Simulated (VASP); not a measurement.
# Al9Cl in VASP: a series of runs, part 2 of 2

VASP 6.6.1. The steps go on from the part before.

## (5) Single point, PBE

INCAR

```
SYSTEM = Al9Cl
PREC = Accurate
ENCUT = 400
EDIFF = 1E-6
ISMEAR = 0
SIGMA = 0.1
LREAL = .FALSE.
LASPH = .TRUE.
NELM = 120
ALGO = Normal
ISIF = 2
LWAVE = .FALSE.
LCHARG = .FALSE.
LDIPOL = .TRUE.
IDIPOL = 3
DIPOL = 0.5 0.5 0.335
GGA = PE
NBANDS = 28
GGA_COMPAT = .FALSE.
NELMDL = -8
```

KPOINTS

```
regular mesh
0
G
  9 3 1
  0 0 0
```

POSCAR

```
Al9Cl
1.0
    2.8535431553      0.0000000000      0.0000000000
   -1.4267715776      9.7014842380      0.0000000000
    0.0000000000      0.0000000000     20.2903703519
Al Cl
9 1
Direct
    0.5324432082      0.0648864163      0.1971378506
    0.6709612116      0.3419224231      0.2462112388
    0.2986648122      0.5973296244      0.2560259164
    0.9263684129      0.8527368258      0.2658405940
    0.0639544186      0.1277109169      0.3154271774
    0.1995835202      0.4042231294      0.3707799915
    0.8288001075      0.6596656514      0.3785021758
    0.4526153831      0.9110819252      0.3874246337
    0.5924854486      0.1814072004      0.4332286794
    1.3424854486      0.9314072004      0.4955703207
```

Potentials or basis: VASP PAW PBE potentials, release 64 (Al, Cl).

Launch:

```
> cat potpaw_PBE.64/Al/POTCAR potpaw_PBE.64/Cl/POTCAR > POTCAR
> mpirun -np 1 vasp_std > vasp.out
```

OUTCAR:

```text
SYSTEM = Al9Cl
   PREC = Accurate
   ENCUT = 400
   EDIFF = 1E-6
   ISMEAR = 0
   LREAL = .FALSE.
   LASPH = .TRUE.
   NELM = 120
   ISIF = 2
   GGA = PE
   NELMDL = -8

 ion  position               nearest neighbor table
   1  0.532  0.065  0.197-   5 2.86   5 2.86   4 2.87   4 2.87   2 2.87
   2  0.671  0.342  0.246-   3 2.87   3 2.87   1 2.87   5 2.89   5 2.89   6 2.96   6 2.97
   3  0.299  0.597  0.256-   2 2.87   2 2.87   4 2.87   4 2.87   7 2.93   7 2.93   6 2.99
   4  0.926  0.853  0.266-   5 2.85   1 2.87   1 2.87   3 2.87   3 2.87   8 2.90   8 2.91   7 2.96

   5  0.064  0.128  0.315-   9 2.83   9 2.83   4 2.85   1 2.86   1 2.86   2 2.89   2 2.89   6 2.91
                             8 2.93   8 2.93
   6  0.200  0.404  0.371-   7 2.86   7 2.87   9 2.88   9 2.89   5 2.91   2 2.96   2 2.97   3 2.99

   7  0.829  0.660  0.379-   8 2.83   8 2.83   6 2.86   6 2.87   3 2.93   3 2.93   4 2.96
   8  0.453  0.911  0.387-  10 2.23   9 2.78   7 2.83   7 2.83   4 2.90   4 2.91   5 2.93   5 2.93

   9  0.592  0.181  0.433-  10 2.76   8 2.78   5 2.83   5 2.83   6 2.88   6 2.89
  10  0.342  0.931  0.496-   8 2.23   9 2.76

  LATTYP: Found a base centered orthorhombic cell.
 ALAT       =     2.8535431553
 B/A-ratio  =     6.7996057603
 C/A-ratio  =     7.1105882223

  Lattice vectors:

 A1 = (   1.4267715776,  -9.7014842380,   0.0000000000)
 A2 = (   1.4267715777,   9.7014842380,   0.0000000000)
 A3 = (   0.0000000000,   0.0000000000,  20.2903703519)

Analysis of symmetry for initial positions (statically):
=====================================================================
 Subroutine PRICEL returns:
 Original cell was already a primitive cell.

 Routine SETGRP: Setting up the symmetry group for a
 base centered orthorhombic supercell.

 Subroutine GETGRP returns: Found  1 space group operations
 (whereof  1 operations were pure point group operations)
 out of a pool of  8 trial point group operations.

The static configuration has the point symmetry C_1 .

Analysis of symmetry for dynamics (positions and initial velocities):
=====================================================================
 Subroutine PRICEL returns:
 Original cell was already a primitive cell.

 Routine SETGRP: Setting up the symmetry group for a
 base centered orthorhombic supercell.

 Subroutine GETGRP returns: Found  1 space group operations
 (whereof  1 operations were pure point group operations)
 out of a pool of  8 trial point group operations.

The dynamic configuration has the point symmetry C_1 .

 Subroutine INISYM returns: Found  1 space group operations
 (whereof  1 operations are pure point group operations),
 and found     1 'primitive' translations

----------------------------------------------------------------------------------------

                                     Primitive cell

  volume of cell :     561.7106

  direct lattice vectors                    reciprocal lattice vectors
     2.853543155  0.000000000  0.000000000     0.350441520  0.051538506  0.000000000
    -1.426771578  9.701484238  0.000000000     0.000000000  0.103077011  0.000000000
     0.000000000  0.000000000 20.290370352     0.000000000  0.000000000  0.049284463

  length of vectors
[... 96 lines left out ...]
   ions per type =               9   1
   NGX,Y,Z   is equivalent  to a cutoff of  11.65, 10.85, 11.47 a.u.
   NGXF,Y,Z  is equivalent  to a cutoff of  23.30, 21.70, 22.94 a.u.
 SYSTEM =  Al9Cl
   PREC   = accura    normal or accurate (medium, high low for compatibility)
   ISTART =      0    job   : 0-new  1-cont  2-samecut
   ICHARG =      2    charge: 1-file 2-atom 10-const
   ISPIN  =      1    spin polarized calculation?
   LNONCOLLINEAR =      F non collinear calculations
   LSORBIT =      F    spin-orbit coupling
   LASPH  =      T    aspherical Exc in radial PAW
   ENCUT  =  400.0 eV  29.40 Ry    5.42 a.u.   4.65 15.99 33.09*2*pi/ulx,y,z
   NELM   =    120;   NELMIN=  2; NELMDL= -8     # of ELM steps
   EDIFF  = 0.1E-05   stopping-criterion for ELM
   LREAL  =      F    real-space projection
   EDIFFG = 0.1E-04   stopping-criterion for IOM
   NSW    =      0    number of steps for IOM
   IBRION =     -1    ionic relax: 0-MD 1-quasi-New 2-CG
   NFREE  =      0    steps in history (QN), initial steepest desc. (CG)
   ISIF   =      2    stress and relaxation
   ISYM   =      2    0-nonsym 1-usesym 2-fastsym
   POTIM  = 0.5000    time-step for ionic-motion
   TEBEG  =    0.0;   TEEND  =   0.0 temperature during run
   PSTRESS=    0.0 pullay stress
   NELECT =      34.0000    total number of electrons
   NUPDOWN=      -1.0000    fix difference up-down
   EMIN   =  10.00;   EMAX   =-10.00  energy-range for DOS
   EFERMI =   0.00;   METHOD = LEGACY
   ISMEAR =     0;   SIGMA  =   0.10  broadening in eV -4-tet -1-fermi 0-gaus
   EFERMI_NEDOS =   21; number of points for ismear=-14 and -15
   IALGO  =     38    algorithm
   IMIX   =      4    mixing-type and parameters
     AMIX     =   0.40;   BMIX     =  1.00
     AMIX_MAG =   1.60;   BMIX_MAG =  1.00
  volume/ion in A,a.u.               =      56.17       379.06
  Fermi-wavevector in a.u.,A,eV,Ry     =   0.642782  1.214682  5.621499  0.413169
  Thomas-Fermi vector in A             =   1.709565
   LORBIT       =      0    0 simple, 1 ext, 2 COOP (PROOUT), +10 PAW based schemes
   GGA     = PE    functional components
   LHFCALC =     F    Hartree Fock is set to
   AEXX    =    0.0000 exact exchange contribution
   IVDW    =     0    specifies the selected vdW correction
   LEPSILON=     F    determine dielectric tensor
   LRPA    =     F    only Hartree local field effects (RPA)
 non-spin polarized calculation
 Gauss-broadening in eV      SIGMA  =   0.10
  energy-cutoff  :      400.00
  volume of cell :      561.71
 maximum number of plane-waves:     10246
   NGX =  9   NGY = 31   NGZ = 67

 dipolmoment           0.000000      0.000000     -0.061017 electrons x Angstroem

 number of electron      34.0000000 magnetization

 dipolmoment           0.000000      0.000000      0.058940 electrons x Angstroem

 Free energy of the ion-electron system (eV)
  ---------------------------------------------------
  ext. energy  EPLUGINS =         0.00000000
  ---------------------------------------------------
  free energy    TOTEN  =       -33.76377948 eV

  energy without entropy =      -33.74473985  energy(sigma->0) =      -33.75425966

 E-fermi :  -0.7106     XC(G=0):  -3.9730

 val. band max:       -0.7378618803   @ k =   0.0000   0.0000   0.0000
 cond. band min:      -0.7000322470   @ k =   0.4444  -0.0000   0.0000
 fundamental gap:      0.0378296333
 Fermi energy:        -0.7106319519

 k-point     1 :       0.0000    0.0000    0.0000
  band No.  band energies     occupation
      1     -17.1331      2.00000
      2     -10.7856      2.00000
      3      -9.2657      2.00000
      4      -9.1528      2.00000
      5      -8.6142      2.00000
      6      -7.0831      2.00000
[... 423 lines left out ...]
     27       3.6061      0.00000
     28       3.7785      0.00000

------------------------ aborting loop because EDIFF is reached ----------------------------------------

 vacuum level on the upper side and lower side of the slab       (xc-potential included)         0.109        -0.244

  FORCE on cell =-STRESS in cart. coord.  units (eV):
  Direction    XX          YY          ZZ          XY          YZ          ZX
  --------------------------------------------------------------------------------------
  -------------------------------------------------------------------------------------
  Total       -2.5391424     -3.9476355      0.2921548      0.6042387      1.2645317      0.1223537
  in kB       -7.2424423    -11.2599129      0.8333184      1.7234810      3.6068467      0.3489916
  external PRESSURE =      -5.8896789 kB  Pullay stress =       0.0000000 kB

 VOLUME and BASIS-vectors are now :
 -----------------------------------------------------------------------------
  energy-cutoff  :      400.00
  volume of cell :      561.71
      direct lattice vectors                 reciprocal lattice vectors
     2.853543155  0.000000000  0.000000000     0.350441520  0.051538506  0.000000000
    -1.426771578  9.701484238  0.000000000     0.000000000  0.103077011  0.000000000
     0.000000000  0.000000000 20.290370352     0.000000000  0.000000000  0.049284463

 POSITION                                       TOTAL-FORCE (eV/Angst)
 -----------------------------------------------------------------------------------
      1.42677      0.62949      4.00000         0.030015      0.023564      0.032975
      1.42677      3.31715      4.99572         0.023234      0.168990      0.023776
      0.00000      5.79498      5.19486        -0.021804     -0.042291     -0.022525
      1.42677      8.27281      5.39400         0.014187     -0.161067     -0.216853
      0.00028      1.23899      6.40013        -0.039092     -0.226723      0.205994
     -0.00721      3.92156      7.52326         0.035414      0.227916      0.023702
      1.42382      6.39974      7.67995        -0.027469     -0.230417     -0.122458
     -0.00835      8.83885      7.86099        -0.067794     -0.426240     -0.158970
      1.43186      1.75992      8.79037        -0.089761      0.338470      0.236804
     -0.35161      9.03603     10.05531         0.143071      0.327798     -0.002443
 -----------------------------------------------------------------------------------
    total drift:                               -0.000323      0.000259      0.000016

  FREE ENERGIE OF THE ION-ELECTRON SYSTEM (eV)
  ---------------------------------------------------
  free  energy   TOTEN  =       -33.7637794773 eV

  energy  without entropy=      -33.7447398467  energy(sigma->0) =      -33.75425966

 vacuum level on the upper side and lower side of the slab         3.827         3.449
```

It took 3 min on 1 thread of Intel Xeon 6975P-C (Granite Rapids), shared host; peak memory 0.47 GiB.

Results:

```yaml
Free_energy: -33.7638 eV
Largest_force: 0.460 eV/Å
Band_gap_on_the_k_mesh: zero (band 17 reaches -0.31 eV, above the bottom of band 18 at -1.03 eV)
```

Forces in eV/Å, atoms in the order of the input:
```
Al   0.030  0.024  0.033
Al   0.023  0.169  0.024
Al  -0.022 -0.042 -0.023
Al   0.014 -0.161 -0.217
Al  -0.039 -0.227  0.206
Al   0.035  0.228  0.024
Al  -0.027 -0.230 -0.122
Al  -0.068 -0.426 -0.159
Al  -0.090  0.338  0.237
Cl   0.143  0.328 -0.002
```

Levels at points of the mesh, in eV from the Fermi level:
```
           k point  band 15  band 16  band 17  band 18  band 19  band 20
(0.00, 0.00, 0.00)    -1.47    -1.07    -0.89    -0.03     1.28     1.89
```
